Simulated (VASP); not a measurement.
# LuSi2Os2 (I4/mmm) in VASP: single point with r2SCAN

Aim: the single point of LuSi2Os2 with r2SCAN.

All numbers are computed with VASP 6.6.1; they aren't measurements. Logs are shortened: lines on timing, memory, paths and dates and some standing lists are left out, and cuts for length are marked.

## (1) The cell of the first run

It takes space group I4/mmm (No. 139, tetragonal). The conventional cell has a = 4.116 Å, b = 4.116 Å, c = 9.565 Å, α = 90.00°, β = 90.00°, γ = 90.00°. Os (site symmetry -4m2) has 4 Si at 2.38 Å and 4 Os at 2.91 Å within 3.1 Å. Lu (site symmetry 4/mmm) has 10 Si at 3.15 to 3.59 Å and 8 Os at 3.15 Å within 4.1 Å. Si (site symmetry 4mm) has 4 Os at 2.38 Å and 1 Si at 2.39 Å within 3.1 Å.

## (2) Single point, r2SCAN

Contents of POSCAR:

```
LuSi2Os2
1.0
    0.0000000000      4.1159770000      0.0000000000
    4.1159770000      0.0000000000      0.0000000000
    2.0579890000      2.0579890000     -4.7823750000
Os Lu Si
2 1 2
Direct
    0.7500000000      0.2500000000      0.5000000000
    0.2500000000      0.7500000000      0.5000000000
    0.0000000000      0.0000000000      0.0000000000
    0.3750000000      0.3750000000      0.2500000000
    0.6250000000      0.6250000000      0.7500000000
```

Contents of INCAR.step1:

```
SYSTEM = LuSi2Os2
PREC = Accurate ; ENCUT = 520
ISMEAR = 1 ; SIGMA = 0.0416
LREAL = .FALSE. ; LASPH = .TRUE.
NELM = 60 ; NBANDS = 32
GGA = PE ; ALGO = Normal
EDIFF = 1E-4 ; LWAVE = .TRUE.
LCHARG = .FALSE.
```

Contents of INCAR.step2:

```
SYSTEM = LuSi2Os2
PREC = Accurate ; ENCUT = 520
EDIFF = 1E-6 ; ISMEAR = 1
SIGMA = 0.0416 ; LREAL = .FALSE.
LASPH = .TRUE. ; NELM = 60
ALGO = Normal ; ISIF = 2
LWAVE = .FALSE. ; LCHARG = .TRUE.
METAGGA = R2SCAN ; LMIXTAU = .TRUE.
LELF = .TRUE. ; LVHAR = .TRUE.
NBANDS = 32 ; ISTART = 1
```

Contents of KPOINTS:

```
regular mesh
0
G
  7 7 7
  0 0 0
```

Potentials or basis: VASP PAW PBE potentials, release 64 (Os, Lu, Si).

The run is started by

```console
cat potpaw_PBE.64/Os/POTCAR potpaw_PBE.64/Lu/POTCAR potpaw_PBE.64/Si/POTCAR > POTCAR
cp INCAR.step1 INCAR
mpirun -np 1 vasp_std > vasp.out
cp INCAR.step2 INCAR
mpirun -np 1 vasp_std > vasp.out
```

OUTCAR:

```text
SYSTEM = LuSi2Os2
   PREC = Accurate
   ENCUT = 520
   EDIFF = 1E-6
   ISMEAR = 1
   LREAL = .FALSE.
   LASPH = .TRUE.
   NELM = 60
   ISIF = 2
   METAGGA = R2SCAN
   ISTART = 1

 ion  position               nearest neighbor table
   1  0.750  0.250  0.500-   4 2.38   5 2.38   5 2.38   4 2.38   2 2.91   2 2.91   2 2.91   2 2.91
                             3 3.15   3 3.15   3 3.15   3 3.15
   2  0.250  0.750  0.500-   4 2.38   5 2.38   5 2.38   4 2.38   1 2.91   1 2.91   1 2.91   1 2.91
                             3 3.15   3 3.15   3 3.15   3 3.15
   3  0.000  0.000  0.000-   5 3.15   4 3.15   5 3.15   4 3.15   4 3.15   5 3.15   5 3.15   4 3.15
                             1 3.15   2 3.15   2 3.15   1 3.15   2 3.15   1 3.15   2 3.15   1 3.15
   4  0.375  0.375  0.250-   2 2.38   1 2.38   1 2.38   2 2.38   5 2.39   3 3.15   3 3.15   3 3.15
                             3 3.15
   5  0.625  0.625  0.750-   2 2.38   1 2.38   1 2.38   2 2.38   4 2.39   3 3.15   3 3.15   3 3.15
                             3 3.15

  LATTYP: Found a body centered tetragonal cell.
 ALAT       =     4.1159770000
 C/A-ratio  =     2.3238103614

  Lattice vectors:

 A1 = (  -2.0579890000,   2.0579880000,   4.7823750000)
 A2 = (   2.0579880000,  -2.0579890000,   4.7823750000)
 A3 = (   2.0579890000,   2.0579890000,  -4.7823750000)

Analysis of symmetry for initial positions (statically):
=====================================================================
 Subroutine PRICEL returns:
 Original cell was already a primitive cell.

 Routine SETGRP: Setting up the symmetry group for a
 body centered tetragonal supercell.

 Subroutine GETGRP returns: Found 16 space group operations
 (whereof 16 operations were pure point group operations)
 out of a pool of 16 trial point group operations.

The static configuration has the point symmetry D_4h.

Analysis of symmetry for dynamics (positions and initial velocities):
=====================================================================
 Subroutine PRICEL returns:
 Original cell was already a primitive cell.

 Routine SETGRP: Setting up the symmetry group for a
 body centered tetragonal supercell.

 Subroutine GETGRP returns: Found 16 space group operations
 (whereof 16 operations were pure point group operations)
 out of a pool of 16 trial point group operations.

The dynamic configuration has the point symmetry D_4h.

 Subroutine INISYM returns: Found 16 space group operations
 (whereof 16 operations are pure point group operations),
 and found     1 'primitive' translations

----------------------------------------------------------------------------------------

                                     Primitive cell

  volume of cell :      81.0195

  direct lattice vectors                    reciprocal lattice vectors
     0.000000000  4.115977000  0.000000000     0.000000000  0.242955682  0.104550589
     4.115977000  0.000000000  0.000000000     0.242955682  0.000000000  0.104550589
     2.057989000  2.057989000 -4.782375000     0.000000000  0.000000000 -0.209101127

  length of vectors
     4.115977000  4.115977000  5.598370128     0.264496293  0.264496293  0.209101127

  position of ions in fractional coordinates (direct lattice)
     0.750000000  0.250000000  0.500000000
     0.250000000  0.750000000  0.500000000
     0.000000000  0.000000000  0.000000000
     0.375000000  0.375000000  0.250000000
     0.625000000  0.625000000  0.750000000

  ion indices of the primitive-cell ions
   primitive index   ion index
                 1           1
                 2           2
                 3           3
                 4           4
                 5           5

----------------------------------------------------------------------------------------

 KPOINTS: regular mesh

Automatic generation of k-mesh.
 Grid dimensions read from file:
 generate k-points for:    7    7    7

 Generating k-lattice:

  Cartesian coordinates                     Fractional coordinates (reciprocal lattice)
     0.000000000  0.034707955  0.014935798     0.142857143  0.000000000 -0.000000000
     0.034707955  0.000000000  0.014935798     0.000000000  0.142857143 -0.000000000
     0.000000000  0.000000000 -0.029871590     0.000000000  0.000000000  0.142857143

  Length of vectors
     0.037785185  0.037785185  0.029871590

  Shift w.r.t. Gamma in fractional coordinates (k-lattice)
     0.000000000  0.000000000  0.000000000

 Subroutine IBZKPT returns following result:
 ===========================================

 Found     40 irreducible k-points:

 Following reciprocal coordinates:
            Coordinates               Weight
  0.000000  0.000000  0.000000      1.000000
  0.142857  0.000000  0.000000      8.000000
  0.285714  0.000000  0.000000      8.000000
  0.428571  0.000000 -0.000000      8.000000
  0.142857  0.142857  0.000000      8.000000
  0.285714  0.142857  0.000000     16.000000
[... 16 lines left out ...]
  0.285714  0.285714  0.142857      8.000000
  0.428571  0.285714  0.142857     16.000000
 [... further k-points ...]
   k-points           NKPTS =     40   k-points in BZ     NKDIM =     40   number of bands    NBANDS=     32
   number of dos      NEDOS =    301   number of ions     NIONS =      5
   total plane-waves  NPLWV =  43008
   dimension x,y,z NGX =    32 NGY =   32 NGZ =   42
   dimension x,y,z NGXF=    64 NGYF=   64 NGZF=   84
   ions per type =               2   1   2
   NGX,Y,Z   is equivalent  to a cutoff of  12.92, 12.92, 12.47 a.u.
   NGXF,Y,Z  is equivalent  to a cutoff of  25.85, 25.85, 24.94 a.u.
 SYSTEM =  LuSi2Os2
   PREC   = accura    normal or accurate (medium, high low for compatibility)
   ISTART =      1    job   : 0-new  1-cont  2-samecut
   ICHARG =      0    charge: 1-file 2-atom 10-const
   ISPIN  =      1    spin polarized calculation?
   LNONCOLLINEAR =      F non collinear calculations
   LSORBIT =      F    spin-orbit coupling
   LASPH  =      T    aspherical Exc in radial PAW
   ENCUT  =  520.0 eV  38.22 Ry    6.18 a.u.   7.65  7.65 10.41*2*pi/ulx,y,z
   NELM   =     60;   NELMIN=  2; NELMDL=  0     # of ELM steps
   EDIFF  = 0.1E-05   stopping-criterion for ELM
   LREAL  =      F    real-space projection
   EDIFFG = 0.1E-04   stopping-criterion for IOM
   NSW    =      0    number of steps for IOM
   IBRION =     -1    ionic relax: 0-MD 1-quasi-New 2-CG
   NFREE  =      0    steps in history (QN), initial steepest desc. (CG)
   ISIF   =      2    stress and relaxation
   ISYM   =      2    0-nonsym 1-usesym 2-fastsym
   POTIM  = 0.5000    time-step for ionic-motion
   TEBEG  =    0.0;   TEEND  =   0.0 temperature during run
   PSTRESS=    0.0 pullay stress
   NELECT =      49.0000    total number of electrons
   NUPDOWN=      -1.0000    fix difference up-down
   EMIN   =  10.00;   EMAX   =-10.00  energy-range for DOS
   EFERMI =   0.00;   METHOD = LEGACY
   ISMEAR =     1;   SIGMA  =   0.04  broadening in eV -4-tet -1-fermi 0-gaus
   EFERMI_NEDOS =   21; number of points for ismear=-14 and -15
   IALGO  =     38    algorithm
   IMIX   =      4    mixing-type and parameters
     AMIX     =   0.40;   BMIX     =  1.00
     AMIX_MAG =   1.60;   BMIX_MAG =  1.00
  volume/ion in A,a.u.               =      16.20       109.35
  Fermi-wavevector in a.u.,A,eV,Ry     =   1.384449  2.616230 26.078281  1.916700
  Thomas-Fermi vector in A             =   2.508952
   LORBIT       =      0    0 simple, 1 ext, 2 COOP (PROOUT), +10 PAW based schemes
   METAGGA = R2SCAN    functional components
   LHFCALC =     F    Hartree Fock is set to
   AEXX    =    0.0000 exact exchange contribution
   IVDW    =     0    specifies the selected vdW correction
   LEPSILON=     F    determine dielectric tensor
   LRPA    =     F    only Hartree local field effects (RPA)
 non-spin polarized calculation
 Methfessel and Paxton  Order N= 1 SIGMA  =   0.04
  energy-cutoff  :      520.00
  volume of cell :       81.02
 maximum number of plane-waves:      2194
   NGX = 15   NGY = 15   NGZ = 21

 number of electron      48.9999998 magnetization

 Free energy of the ion-electron system (eV)
  ---------------------------------------------------
  ext. energy  EPLUGINS =         0.00000000
  ---------------------------------------------------
  free energy    TOTEN  =      -165.36629488 eV

  energy without entropy =     -165.36554765  energy(sigma->0) =     -165.36604580

 E-fermi :   7.1142     XC(G=0): -13.1655

 val. band max:        7.0938403870   @ k =   0.1429   0.1429   0.0000
 cond. band min:       7.1148948906   @ k =  -0.1429   0.0000   0.1429
 fundamental gap:      0.0210545037
 Fermi energy:         7.1142267354

 k-point     1 :       0.0000    0.0000    0.0000
  band No.  band energies     occupation
      1     -50.7234      2.00000
      2     -20.7750      2.00000
      3     -20.7748      2.00000
      4     -20.6343      2.00000
      5      -4.9791      2.00000
      6      -1.1857      2.00000
[... 24 lines left out ...]
     31      11.7497      0.00000
     32      11.8621      0.00000

 k-point     2 :       0.1429    0.0000    0.0000
  band No.  band energies     occupation
      1     -50.7233      2.00000
      2     -20.7844      2.00000
      3     -20.7738      2.00000
      4     -20.6343      2.00000
      5      -4.7326      2.00000
      6      -1.1905      2.00000
[... 24 lines left out ...]
     31      12.1685      0.00000
     32      12.7576      0.00000

 k-point     3 :       0.2857    0.0000    0.0000
  band No.  band energies     occupation
      1     -50.7229      2.00000
      2     -20.8055      2.00000
      3     -20.7712      2.00000
      4     -20.6342      2.00000
      5      -4.0645      2.00000
      6      -1.2707      2.00000
[... 24 lines left out ...]
     31      12.8437      0.00000
     32      13.6066      0.00000

 k-point     4 :       0.4286    0.0000   -0.0000
  band No.  band energies     occupation
      1     -50.7226      2.00000
      2     -20.8222      2.00000
      3     -20.7692      2.00000
      4     -20.6341      2.00000
      5      -3.2717      2.00000
      6      -1.5666      2.00000
[... 24 lines left out ...]
     31      12.6964      0.00000
     32      12.8933      0.00000

 k-point     5 :       0.1429    0.1429    0.0000
  band No.  band energies     occupation
      1     -50.7231      2.00000
      2     -20.7840      2.00000
      3     -20.7820      2.00000
      4     -20.6350      2.00000
      5      -4.4319      2.00000
      6      -1.3333      2.00000
[... 584 lines left out ...]
     31      12.4959      0.00000
     32      13.1356      0.00000

 k-point    22 :      -0.1429    0.0000    0.1429
  band No.  band energies     occupation
      1     -50.7232      2.00000
      2     -20.7839      2.00000
      3     -20.7733      2.00000
      4     -20.6379      2.00000
      5      -4.4528      2.00000
      6      -1.7543      2.00000
[... 24 lines left out ...]
     31      12.5473      0.00000
     32      12.5848      0.00000

 k-point    23 :       0.2857    0.2857    0.1429
  band No.  band energies     occupation
      1     -50.7224      2.00000
      2     -20.8029      2.00000
      3     -20.7989      2.00000
      4     -20.6317      2.00000
      5      -3.4908      2.00000
      6      -0.9214      2.00000
[... 24 lines left out ...]
     31      12.2053      0.00000
     32      13.0106      0.00000

 k-point    24 :       0.4286    0.2857    0.1429
  band No.  band energies     occupation
      1     -50.7221      2.00000
      2     -20.8172      2.00000
      3     -20.7982      2.00000
      4     -20.6309      2.00000
      5      -2.9786      2.00000
      6      -1.0072      2.00000
[... 24 lines left out ...]
     31      12.2063      0.00000
     32      13.0665      0.00000

 [... further k-points ...]

------------------------ aborting loop because EDIFF is reached ----------------------------------------

  FORCE on cell =-STRESS in cart. coord.  units (eV):
  Direction    XX          YY          ZZ          XY          YZ          ZX
  --------------------------------------------------------------------------------------
  -------------------------------------------------------------------------------------
  Total        0.9294922      0.9294922     -0.2861151     -0.0000000      0.0000000      0.0000000
  in kB       18.3809015     18.3809015     -5.6579859     -0.0000000      0.0000006      0.0000006
  external PRESSURE =      10.3679390 kB  Pullay stress =       0.0000000 kB

 VOLUME and BASIS-vectors are now :
 -----------------------------------------------------------------------------
  energy-cutoff  :      520.00
  volume of cell :       81.02
      direct lattice vectors                 reciprocal lattice vectors
     0.000000000  4.115977000  0.000000000     0.000000000  0.242955682  0.104550589
     4.115977000  0.000000000  0.000000000     0.242955682  0.000000000  0.104550589
     2.057989000  2.057989000 -4.782375000     0.000000000  0.000000000 -0.209101127

 POSITION                                       TOTAL-FORCE (eV/Angst)
 -----------------------------------------------------------------------------------
      2.05799      4.11598     -2.39119        -0.000000     -0.000000      0.000000
      4.11598      2.05799     -2.39119         0.000000     -0.000000      0.000000
      0.00000      0.00000      0.00000         0.000000      0.000000      0.000000
      2.05799      2.05799     -1.19559         0.000000      0.000000     -0.304543
      4.11598      4.11598     -3.58678        -0.000000     -0.000000      0.304543
 -----------------------------------------------------------------------------------
    total drift:                                0.000000     -0.000000     -0.000000

  FREE ENERGIE OF THE ION-ELECTRON SYSTEM (eV)
  ---------------------------------------------------
  free  energy   TOTEN  =      -165.3662948806 eV

  energy  without entropy=     -165.3655476519  energy(sigma->0) =     -165.36604580
```

It took 3.8 min on 1 thread of Intel Xeon Platinum 8488C (Sapphire Rapids), shared host; peak memory 0.29 GiB.

Results:

| Quantity | Value |
| --- | --- |
| Free energy | -165.3663 eV |
| Pressure | 1.0 GPa |
| Largest force | 0.305 eV/Å |

Forces in eV/Å, atoms in the order of the input:
```
Os   0.000  0.000  0.000
Os   0.000  0.000  0.000
Lu   0.000  0.000  0.000
Si   0.000  0.000 -0.305
Si   0.000  0.000  0.305
```

Levels at points of the mesh, in eV from the Fermi level:
```csv
k point,band 22,band 23,band 24,band 25,band 26,band 27
"(0.00, 0.00, 0.00)",-1.13,-0.33,-0.33,-0.17,0.48,2.69
```

Caveat: the PAW data sets were made with another functional, which shifts forces and pressure a little; spin-orbit coupling is left out, which moves the levels of the heavy elements.
